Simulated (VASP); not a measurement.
# Be (P6_3/mmc) in VASP: single point with PBEsol

Aim: the single point of Be with PBEsol.

All numbers are computed with VASP 6.6.1; they aren't measurements. Logs are shortened: lines on timing, memory, paths and dates and some standing lists are left out, and cuts for length are marked.

### Step 1. The cell of the first run

Symmetry: P6_3/mmc, No. 194, hexagonal system. Conventional cell: a = 2.252 Å, b = 2.252 Å, c = 3.566 Å, α = 90.00°, β = 90.00°, γ = 120.00°. Be (site symmetry -6m2) has 12 Be at 2.21 to 2.25 Å within 2.9 Å.

### Step 2. Single point, PBEsol

INCAR

```
ALGO = Normal ; EDIFF = 1E-6
ENCUT = 520 ; GGA = PS
ISIF = 2 ; ISMEAR = 1
LASPH = True ; LCHARG = False
LREAL = False ; LWAVE = False
NBANDS = 9 ; NELM = 80
PREC = Accurate ; SIGMA = 0.15
```

KPOINTS

```
k-points
0
Gamma
  18 18 12
```

POSCAR

```
Be
1.0
   -1.3791644821      1.3791644821      1.1260850788
    1.3791644821     -1.3791644821      1.1260850788
    2.5212700106      2.5212700106      0.0000000000
Be
2
Direct
   -0.0833339257      0.0833339257      0.0000000000
    0.5833339257      0.4166660743      0.5000000000
```

Potentials or basis: VASP PAW PBE potentials, release 64 (Be).

On the command line:

```console
> cat potpaw_PBE.64/Be/POTCAR > POTCAR
> mpirun -np 1 vasp_std > vasp.out
```

OUTCAR:

```text
EDIFF = 1E-6
   ENCUT = 520
   GGA = PS
   ISIF = 2
   ISMEAR = 1
   LASPH = True
   LREAL = False
   NELM = 80
   PREC = Accurate

 ion  position               nearest neighbor table
   1  0.917  0.083  0.000-   2 2.21   2 2.21   2 2.21   2 2.21   2 2.21   2 2.21
   2  0.583  0.417  0.500-   1 2.21   1 2.21   1 2.21   1 2.21   1 2.21   1 2.21

  LATTYP: Found a hexagonal cell.
 ALAT       =     2.2521671657
 C/A-ratio  =     1.5831925346

  Lattice vectors:

 A1 = (  -1.3791644821,   1.3791644821,   1.1260850788)
 A2 = (   1.3791644821,  -1.3791644821,   1.1260850788)
 A3 = (   2.5212700106,   2.5212700106,   0.0000000000)

Analysis of symmetry for initial positions (statically):
=====================================================================
 Subroutine PRICEL returns:
 Original cell was already a primitive cell.

 Routine SETGRP: Setting up the symmetry group for a
 hexagonal supercell.

 Subroutine GETGRP returns: Found 24 space group operations
 (whereof  4 operations were pure point group operations)
 out of a pool of 24 trial point group operations.

The static configuration has the point symmetry C_2v.
 The point group associated with its full space group is D_6h.

Analysis of symmetry for dynamics (positions and initial velocities):
=====================================================================
 Subroutine PRICEL returns:
 Original cell was already a primitive cell.

 Routine SETGRP: Setting up the symmetry group for a
 hexagonal supercell.

 Subroutine GETGRP returns: Found 24 space group operations
 (whereof  4 operations were pure point group operations)
 out of a pool of 24 trial point group operations.

The dynamic configuration has the point symmetry C_2v.
 The point group associated with its full space group is D_6h.

 Subroutine INISYM returns: Found 24 space group operations
 (whereof  4 operations are pure point group operations),
 and found     1 'primitive' translations

----------------------------------------------------------------------------------------

                                     Primitive cell

  volume of cell :      15.6627

  direct lattice vectors                    reciprocal lattice vectors
    -1.379164482  1.379164482  1.126085079    -0.181269169  0.181269169  0.444016184
     1.379164482 -1.379164482  1.126085079     0.181269169 -0.181269169  0.444016184
     2.521270011  2.521270011  0.000000000     0.198312754  0.198312754  0.000000000

  length of vectors
     2.252167166  2.252167166  3.565614243     0.512705954  0.512705954  0.280456587

  position of ions in fractional coordinates (direct lattice)
     0.916666074  0.083333926  0.000000000
     0.583333926  0.416666074  0.500000000

  ion indices of the primitive-cell ions
   primitive index   ion index
                 1           1
                 2           2

----------------------------------------------------------------------------------------

 KPOINTS: k-points

Automatic generation of k-mesh.
 Grid dimensions read from file:
 generate k-points for:   18   18   12

 Generating k-lattice:

  Cartesian coordinates                     Fractional coordinates (reciprocal lattice)
    -0.010070509  0.010070509  0.024667566     0.055555556 -0.000000000  0.000000000
     0.010070509 -0.010070509  0.024667566    -0.000000000  0.055555556  0.000000000
     0.016526063  0.016526063  0.000000000     0.000000000  0.000000000  0.083333333

  Length of vectors
     0.028483664  0.028483664  0.023371382

  Shift w.r.t. Gamma in fractional coordinates (k-lattice)
     0.000000000  0.000000000  0.000000000

 Subroutine IBZKPT returns following result:
 ===========================================

 Found    259 irreducible k-points:

 Following reciprocal coordinates:
            Coordinates               Weight
  0.000000  0.000000  0.000000      1.000000
  0.055556  0.000000  0.000000      6.000000
  0.111111  0.000000  0.000000      6.000000
  0.166667  0.000000  0.000000      6.000000
  0.222222  0.000000  0.000000      6.000000
  0.277778  0.000000  0.000000      6.000000
[... 16 lines left out ...]
  0.333333  0.111111  0.000000     12.000000
  0.388889  0.111111  0.000000     12.000000
 [... further k-points ...]
   k-points           NKPTS =    259   k-points in BZ     NKDIM =    259   number of bands    NBANDS=      9
   number of dos      NEDOS =    301   number of ions     NIONS =      2
   total plane-waves  NPLWV =   9072
   dimension x,y,z NGX =    18 NGY =   18 NGZ =   28
   dimension x,y,z NGXF=    36 NGYF=   36 NGZF=   56
   ions per type =               2
   NGX,Y,Z   is equivalent  to a cutoff of  13.29, 13.29, 13.05 a.u.
   NGXF,Y,Z  is equivalent  to a cutoff of  26.57, 26.57, 26.11 a.u.
 SYSTEM =  unknown system
   PREC   = accura    normal or accurate (medium, high low for compatibility)
   ISTART =      0    job   : 0-new  1-cont  2-samecut
   ICHARG =      2    charge: 1-file 2-atom 10-const
   ISPIN  =      1    spin polarized calculation?
   LNONCOLLINEAR =      F non collinear calculations
   LSORBIT =      F    spin-orbit coupling
   LASPH  =      T    aspherical Exc in radial PAW
   ENCUT  =  520.0 eV  38.22 Ry    6.18 a.u.   4.19  4.19  6.63*2*pi/ulx,y,z
   NELM   =     80;   NELMIN=  2; NELMDL= -5     # of ELM steps
   EDIFF  = 0.1E-05   stopping-criterion for ELM
   LREAL  =      F    real-space projection
   EDIFFG = 0.1E-04   stopping-criterion for IOM
   NSW    =      0    number of steps for IOM
   IBRION =     -1    ionic relax: 0-MD 1-quasi-New 2-CG
   NFREE  =      0    steps in history (QN), initial steepest desc. (CG)
   ISIF   =      2    stress and relaxation
   ISYM   =      2    0-nonsym 1-usesym 2-fastsym
   POTIM  = 0.5000    time-step for ionic-motion
   TEBEG  =    0.0;   TEEND  =   0.0 temperature during run
   PSTRESS=    0.0 pullay stress
   NELECT =       4.0000    total number of electrons
   NUPDOWN=      -1.0000    fix difference up-down
   EMIN   =  10.00;   EMAX   =-10.00  energy-range for DOS
   EFERMI =   0.00;   METHOD = LEGACY
   ISMEAR =     1;   SIGMA  =   0.15  broadening in eV -4-tet -1-fermi 0-gaus
   EFERMI_NEDOS =   21; number of points for ismear=-14 and -15
   IALGO  =     38    algorithm
   IMIX   =      4    mixing-type and parameters
     AMIX     =   0.40;   BMIX     =  1.00
     AMIX_MAG =   1.60;   BMIX_MAG =  1.00
  volume/ion in A,a.u.               =       7.83        52.85
  Fermi-wavevector in a.u.,A,eV,Ry     =   1.038658  1.962779 14.678111  1.078811
  Thomas-Fermi vector in A             =   2.173153
   LORBIT       =      0    0 simple, 1 ext, 2 COOP (PROOUT), +10 PAW based schemes
   GGA     = PS    functional components
   LHFCALC =     F    Hartree Fock is set to
   AEXX    =    0.0000 exact exchange contribution
   IVDW    =     0    specifies the selected vdW correction
   LEPSILON=     F    determine dielectric tensor
   LRPA    =     F    only Hartree local field effects (RPA)
 non-spin polarized calculation
 Methfessel and Paxton  Order N= 1 SIGMA  =   0.15
  energy-cutoff  :      520.00
  volume of cell :       15.66
 maximum number of plane-waves:       446
 NGX is ok and might be reduce to    18
   NGX =  9   NGY =  9   NGZ = 13

 number of electron       4.0000000 magnetization

 Free energy of the ion-electron system (eV)
  ---------------------------------------------------
  ext. energy  EPLUGINS =         0.00000000
  ---------------------------------------------------
  free energy    TOTEN  =        -7.99268297 eV

  energy without entropy =       -7.99241061  energy(sigma->0) =       -7.99259218

 E-fermi :   7.2559     XC(G=0): -10.6394

 val. band max:        7.1981489627   @ k =   0.2778   0.2778   0.0833
 cond. band min:       7.2628024949   @ k =   0.3333   0.2778   0.2500
 fundamental gap:      0.0646535323
 Fermi energy:         7.2559031476

 k-point     1 :       0.0000    0.0000    0.0000
  band No.  band energies     occupation
      1      -4.3026      2.00000
      2       2.5489      2.00000
      3       8.1592     -0.00000
      4      23.3179      0.00000
      5      23.3179      0.00000
      6      26.1532      0.00000
      7      26.1533      0.00000
      8      28.0663      0.00000
      9      34.4225      0.00000

 k-point     2 :       0.0556    0.0000    0.0000
  band No.  band energies     occupation
      1      -4.2135      2.00000
      2       2.6665      2.00000
      3       8.1851     -0.00000
      4      22.5672      0.00000
      5      22.7494      0.00000
      6      26.1591      0.00000
      7      26.4509      0.00000
      8      27.9107      0.00000
      9      32.9717      0.00000

 k-point     3 :       0.1111    0.0000    0.0000
  band No.  band energies     occupation
      1      -3.9460      2.00000
      2       3.0191      2.00000
      3       8.2571     -0.00000
      4      20.7425      0.00000
      5      21.6155      0.00000
      6      26.0958      0.00000
      7      26.7292      0.00000
      8      27.3571      0.00000
      9      30.8067      0.00000

 k-point     4 :       0.1667    0.0000    0.0000
  band No.  band energies     occupation
      1      -3.4999      2.00000
      2       3.6055      2.00000
      3       8.3512     -0.00000
      4      18.5043      0.00000
      5      20.4163      0.00000
      6      25.7637      0.00000
      7      26.1809      0.00000
      8      26.5616      0.00000
      9      28.6859      0.00000

 k-point     5 :       0.2222    0.0000    0.0000
  band No.  band energies     occupation
      1      -2.8752      2.00000
      2       4.4233      2.00000
      3       8.3982     -0.00000
      4      16.3043      0.00000
      5      19.3153      0.00000
      6      24.2729      0.00000
      7      24.6089      0.00000
      8      26.0767      0.00000
      9      27.4337      0.00000

 k-point     6 :       0.2778    0.0000    0.0000
  band No.  band energies     occupation
      1      -2.0732      2.00000
      2       5.4682      2.00000
      3       8.2238     -0.00000
      4      14.5046      0.00000
      5      18.3757      0.00000
      6      21.8899      0.00000
      7      22.7256      0.00000
      8      25.4942      0.00000
      9      27.0838      0.00000
[... 169 lines left out ...]
 k-point    21 :       0.2222    0.1111    0.0000
  band No.  band energies     occupation
      1      -1.8007      2.00000
      2       5.8159      2.00000
      3       8.3930     -0.00000
      4      13.9709      0.00000
      5      16.7521      0.00000
      6      21.8738      0.00000
      7      23.1947      0.00000
      8      24.6487      0.00000
      9      28.3277      0.00000

 k-point    22 :       0.2778    0.1111    0.0000
  band No.  band energies     occupation
      1      -0.8216      2.00000
      2       7.0757      2.07074
      3       7.8249     -0.00000
      4      12.7604      0.00000
      5      15.8674      0.00000
      6      19.5189      0.00000
      7      21.7727      0.00000
      8      24.1561      0.00000
      9      27.2156      0.00000

 k-point    23 :       0.3333    0.1111    0.0000
  band No.  band energies     occupation
      1       0.3166      2.00000
      2       6.6268      2.00000
      3       8.5281     -0.00000
      4      12.4598      0.00000
      5      15.0547      0.00000
      6      17.1700      0.00000
      7      20.6096      0.00000
      8      23.7839      0.00000
      9      26.4997      0.00000

 k-point    24 :       0.3889    0.1111    0.0000
  band No.  band energies     occupation
      1       1.5519      2.00000
      2       5.1691      2.00000
      3      10.0804     -0.00000
      4      12.7448      0.00000
      5      14.3072      0.00000
      6      15.0443      0.00000
      7      19.8545      0.00000
      8      23.5537      0.00000
      9      26.0934      0.00000

 [... further k-points ...]

------------------------ aborting loop because EDIFF is reached ----------------------------------------

  FORCE on cell =-STRESS in cart. coord.  units (eV):
  Direction    XX          YY          ZZ          XY          YZ          ZX
  --------------------------------------------------------------------------------------
  -------------------------------------------------------------------------------------
  Total        0.0381861      0.0381861      0.0348265      0.0033597     -0.0000000     -0.0000000
  in kB        3.9061507      3.9061507      3.5624869      0.3436765     -0.0000000     -0.0000000
  external PRESSURE =       3.7915961 kB  Pullay stress =       0.0000000 kB

 VOLUME and BASIS-vectors are now :
 -----------------------------------------------------------------------------
  energy-cutoff  :      520.00
  volume of cell :       15.66
      direct lattice vectors                 reciprocal lattice vectors
    -1.379164482  1.379164482  1.126085079    -0.181269169  0.181269169  0.444016184
     1.379164482 -1.379164482  1.126085079     0.181269169 -0.181269169  0.444016184
     2.521270011  2.521270011  0.000000000     0.198312754  0.198312754  0.000000000

 POSITION                                       TOTAL-FORCE (eV/Angst)
 -----------------------------------------------------------------------------------
     -1.14930      1.14930      1.12609         0.000000     -0.000000     -0.000000
      1.03077      1.49050      1.12609        -0.000000      0.000000      0.000000
 -----------------------------------------------------------------------------------
    total drift:                               -0.000013      0.000013     -0.000000

  FREE ENERGIE OF THE ION-ELECTRON SYSTEM (eV)
  ---------------------------------------------------
  free  energy   TOTEN  =        -7.9926829690 eV

  energy  without entropy=       -7.9924106075  energy(sigma->0) =       -7.99259218
```

Run time: 20 s. Hardware: 1 thread of Intel Xeon Platinum 8259CL at 2.50GHz (Skylake/Cascade Lake), shared host; peak memory 0.14 GiB.

Results:

- Free energy: -7.9927 eV
- Pressure: 0.4 GPa
- Band gap on the k mesh: zero (bands 2 and 3 overlap by 2.09 eV)

Levels at points of the mesh, in eV from the Fermi level:
| k point | band 1 | band 2 | band 3 | band 4 | band 5 | band 6 |
| --- | --- | --- | --- | --- | --- | --- |
| (0.00, 0.00, 0.00) | -11.56 | -4.71 | 0.90 | 16.06 | 16.06 | 18.90 |
| (0.50, 0.00, 0.00) | -5.21 | -3.28 | 3.47 | 6.33 | 6.59 | 9.39 |
| (0.00, 0.00, 0.50) | -9.41 | -9.41 | 10.46 | 10.46 | 17.70 | 17.70 |
| (0.50, 0.00, 0.50) | -3.83 | -3.83 | 1.46 | 1.46 | 12.00 | 12.00 |

Caveat: the PAW data sets were made with another functional, which shifts forces and pressure a little.
